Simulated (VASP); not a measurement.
# Relaxed cell of Te2Pt: a test of cutoff and mesh, part 2 of 2

How far does the relaxed cell of Te2Pt depend on cutoff and k mesh? The starting structure is a measured crystal structure from the Crystallography Open Database. The first relaxation on each setting starts from this cell expanded by 3 % in volume.

VASP 6.6.1.

Results so far: reference 24.25 Å³ an atom; a cutoff of 230 eV 23.92 Å³ an atom; a 6×6×4 mesh 24.32 Å³ an atom.

**5. Relaxation with a cutoff of 600 eV**

Level of this step: PBEsol; plane waves and PAW (Pt, Te) (VASP).

Against step 2 the input has ENCUT = 600. This run starts from the cell of an earlier relaxation, which isn't shown; the restart sets up the plane waves anew.

INCAR

```
SYSTEM = Te2Pt
PREC = Accurate
ENCUT = 600
EDIFF = 1E-06
NELM = 100
ISMEAR = 1
SIGMA = 0.15
LREAL = .FALSE.
ALGO = Normal
GGA = PS
NBANDS = 17
LORBIT = 11
LWAVE = .FALSE.
LCHARG = .FALSE.
KPAR = 2
IBRION = 2
NSW = 50
ISIF = 3
EDIFFG = -0.004
```

POSCAR

```
Te2Pt
1.0
    4.0435915193      0.0000000000      0.0000000000
   -2.0217957597      3.5018529782      0.0000000000
    0.0000000000      0.0000000000      5.1368284343
Pt Te
1 2
Direct
    0.0000000000      0.0000000000      0.0000000000
    0.6666666667      0.3333333333      0.7379299429
    0.3333333333      0.6666666667      0.2620700571
```

KPOINTS

```
Automatic mesh
0
Gamma
10 10 8
0 0 0
```

Potentials, in the order of the species: Pt and Te (PBE family, release 64).

The run is started by

```console
mpirun -np 2 vasp_std
```

The program printed:

```text
[... set-up lines as in an earlier step ...]
 entering main loop
       N       E                     dE             d eps       ncg     rms          rms(c)
DAV:   1     0.112285463578E+03    0.11229E+03   -0.10204E+04  3204   0.124E+03
DAV:   2    -0.107815129049E+02   -0.12307E+03   -0.11935E+03  3991   0.212E+02
DAV:   3    -0.156656870346E+02   -0.48842E+01   -0.48398E+01  3897   0.428E+01
DAV:   4    -0.157273384584E+02   -0.61651E-01   -0.61615E-01  4123   0.519E+00
[...]
DAV:  11    -0.152552786388E+02    0.23421E-04   -0.15126E-04  3698   0.892E-02    0.455E-02
DAV:  12    -0.152552779484E+02    0.69035E-06   -0.10446E-05  3860   0.205E-02    0.280E-02
DAV:  13    -0.152552778323E+02    0.11618E-06   -0.17628E-06  2761   0.865E-03
   1 F= -.15255278E+02 E0= -.15254373E+02  d E =-.152553E+02
[...]
2 F= -.15255257E+02 E0= -.15254354E+02  d E =0.204281E-04
[...]
3 F= -.15255275E+02 E0= -.15254371E+02  d E =0.241961E-05
[...]
4 F= -.15255277E+02 E0= -.15254372E+02  d E =0.122282E-05
[...]
reached required accuracy - stopping structural energy minimisation
```

Wall time 48 s (2 MPI ranks of Intel Xeon 6975P-C (Granite Rapids), shared host); peak memory 0.6 GiB; 95 s of CPU time.

From OUTCAR (step 5):

```text
  Total       -0.0093219     -0.0093219     -0.0093196      0.0000000     -0.0000000      0.0000000
  in kB       -0.2053012     -0.2053012     -0.2052501      0.0000000     -0.0000000      0.0000000
  external PRESSURE =      -0.2052842 kB  Pullay stress =       0.0000000 kB

 POSITION                                       TOTAL-FORCE (eV/Angst)
 -----------------------------------------------------------------------------------
      0.00000      0.00000      0.00000        -0.000000      0.000000      0.000000
      2.02190      1.16734      3.79078         0.000000     -0.000000      0.000075
     -0.00000      2.33469      1.34629        -0.000000      0.000000     -0.000075
 -----------------------------------------------------------------------------------
    total drift:                                0.000000     -0.000000     -0.000000

  FREE ENERGIE OF THE ION-ELECTRON SYSTEM (eV)
  ---------------------------------------------------
  free  energy   TOTEN  =       -15.2552766094 eV

  energy  without entropy=      -15.2525630673  energy(sigma->0) =      -15.25437210

[... 2 parts as in an earlier step ...]

[... 2 further parts left out ...]
[key lines of the parts left out:]
E-fermi :   8.6284
```

With a cutoff of 600 eV the cell ends at 24.250 Å³ an atom, +0.01 % from the reference.

**6. Relaxation with a 14×14×10 mesh**

Against step 2 the input has a 14×14×10 mesh. This run starts from the cell of an earlier relaxation, which isn't shown; the restart sets up the plane waves anew.

INCAR, as its differences from that of step 5:

```diff
@@ -2,3 +2,3 @@
 PREC = Accurate
-ENCUT = 600
+ENCUT = 450
 EDIFF = 1E-06
```

POSCAR

```
Te2Pt
1.0
    4.0437250736      0.0000000000      0.0000000000
   -2.0218625368      3.5019686396      0.0000000000
    0.0000000000      0.0000000000      5.1323470542
Pt Te
1 2
Direct
    0.0000000000      0.0000000000      0.0000000000
    0.6666666667      0.3333333333      0.7376520241
    0.3333333333      0.6666666667      0.2623479759
```

KPOINTS

```
Automatic mesh
0
Gamma
14 14 10
0 0 0
```

The run is started by

```console
mpirun -np 2 vasp_std
```

The program printed:

```text
[... set-up lines as in an earlier step ...]
 entering main loop
       N       E                     dE             d eps       ncg     rms          rms(c)
DAV:   1     0.934730440868E+02    0.93473E+02   -0.86288E+03  7120   0.980E+02
DAV:   2    -0.118811137865E+02   -0.10535E+03   -0.10255E+03  8995   0.189E+02
DAV:   3    -0.156789760415E+02   -0.37979E+01   -0.37613E+01  8454   0.371E+01
DAV:   4    -0.157264431172E+02   -0.47467E-01   -0.47452E-01  9504   0.451E+00
[...]
DAV:  11    -0.152564305742E+02    0.22334E-04   -0.16010E-04  8055   0.909E-02    0.486E-02
DAV:  12    -0.152564304034E+02    0.17074E-06   -0.10209E-05  8687   0.202E-02    0.302E-02
DAV:  13    -0.152564299926E+02    0.41082E-06   -0.19965E-06  5758   0.993E-03
   1 F= -.15256430E+02 E0= -.15255992E+02  d E =-.152564E+02
[...]
2 F= -.15256416E+02 E0= -.15255978E+02  d E =0.142073E-04
[...]
3 F= -.15256428E+02 E0= -.15255990E+02  d E =0.238314E-05
[...]
4 F= -.15256429E+02 E0= -.15255992E+02  d E =0.103376E-05
[...]
reached required accuracy - stopping structural energy minimisation
```

It took 65 s on 2 MPI ranks; peak memory 0.65 GiB.

From OUTCAR (step 6):

```text
  Total       -0.0108414     -0.0108414     -0.0112023      0.0000000      0.0000000     -0.0000000
  in kB       -0.2389727     -0.2389727     -0.2469271      0.0000000      0.0000000     -0.0000000
  external PRESSURE =      -0.2416242 kB  Pullay stress =       0.0000000 kB

 POSITION                                       TOTAL-FORCE (eV/Angst)
 -----------------------------------------------------------------------------------
      0.00000      0.00000      0.00000         0.000000      0.000000      0.000000
      2.02192      1.16736      3.78600        -0.000000      0.000000      0.002981
     -0.00000      2.33472      1.34649         0.000000     -0.000000     -0.002981
 -----------------------------------------------------------------------------------
    total drift:                                0.000000     -0.000000     -0.000000

  FREE ENERGIE OF THE ION-ELECTRON SYSTEM (eV)
  ---------------------------------------------------
  free  energy   TOTEN  =       -15.2564289589 eV

  energy  without entropy=      -15.2551168817  energy(sigma->0) =      -15.25599160

[... 1 part as in an earlier step ...]

[... 3 further parts left out ...]
[key lines of the parts left out:]
E-fermi :   8.6510
```

With a 14×14×10 mesh the cell ends at 24.229 Å³ an atom, -0.08 % from the reference.

**7. Comparison**

```tsv
run	volume (Å³/atom)	change (%)	pressure left (GPa)	core minutes
reference	24.248	-	-0.01	4.8
a cutoff of 230 eV	23.923	-1.34	0.01	3.0
a 6×6×4 mesh	24.317	0.29	-0.01	1.72
a cutoff of 600 eV	24.25	0.01	-0.02	6.77
a 14×14×10 mesh	24.229	-0.08	-0.02	9.43
```

Core minutes are wall time times ranks, summed over the relaxations behind a row (those for a bulk modulus apart), on shared hosts.

**8. Summary of results**

| Item | Value |
| --- | --- |
| volume of the reference | 24.25 Å³/atom |
| volume against the reference, a cutoff of 230 eV | -1.34 % |
| volume against the reference, a 6×6×4 mesh | +0.29 % |
| volume against the reference, a cutoff of 600 eV | +0.01 % |
| volume against the reference, a 14×14×10 mesh | -0.08 % |

**Reading.** The volume moves most with a cutoff of 230 eV: -1.34 %, a by -0.2 % and c by -0.9 % against the reference (450 eV, 10×10×8 mesh). On finer settings it changes by +0.01 % with a cutoff of 600 eV and -0.08 % with a 14×14×10 mesh. The relaxations stop with up to 0.02 GPa left, which at a bulk modulus of 50 GPa, to name a scale, is 0.05 % of the volume, and more along a soft axis. That understates it: a restart alone still moved the volume by up to 0.6 %. A cell that shrinks at the lower cutoff is the usual mark of Pulay stress, the error that a plane-wave basis makes when it is kept while the volume changes. Further runs on this material are not shown.

[Lines on the potential files, build, host, timing and source positions are cut from VASP's logs without a mark.]

[Logs are printed without paths, hosts, clocks, repeated set-up lines and the standing remarks that a program may print on its own settings, such as how far it seeks lower states.]

[Hosts, paths, dates, database ids (printed as entryN), source tags and the programs' standing remarks are cut or masked in the printed files.]
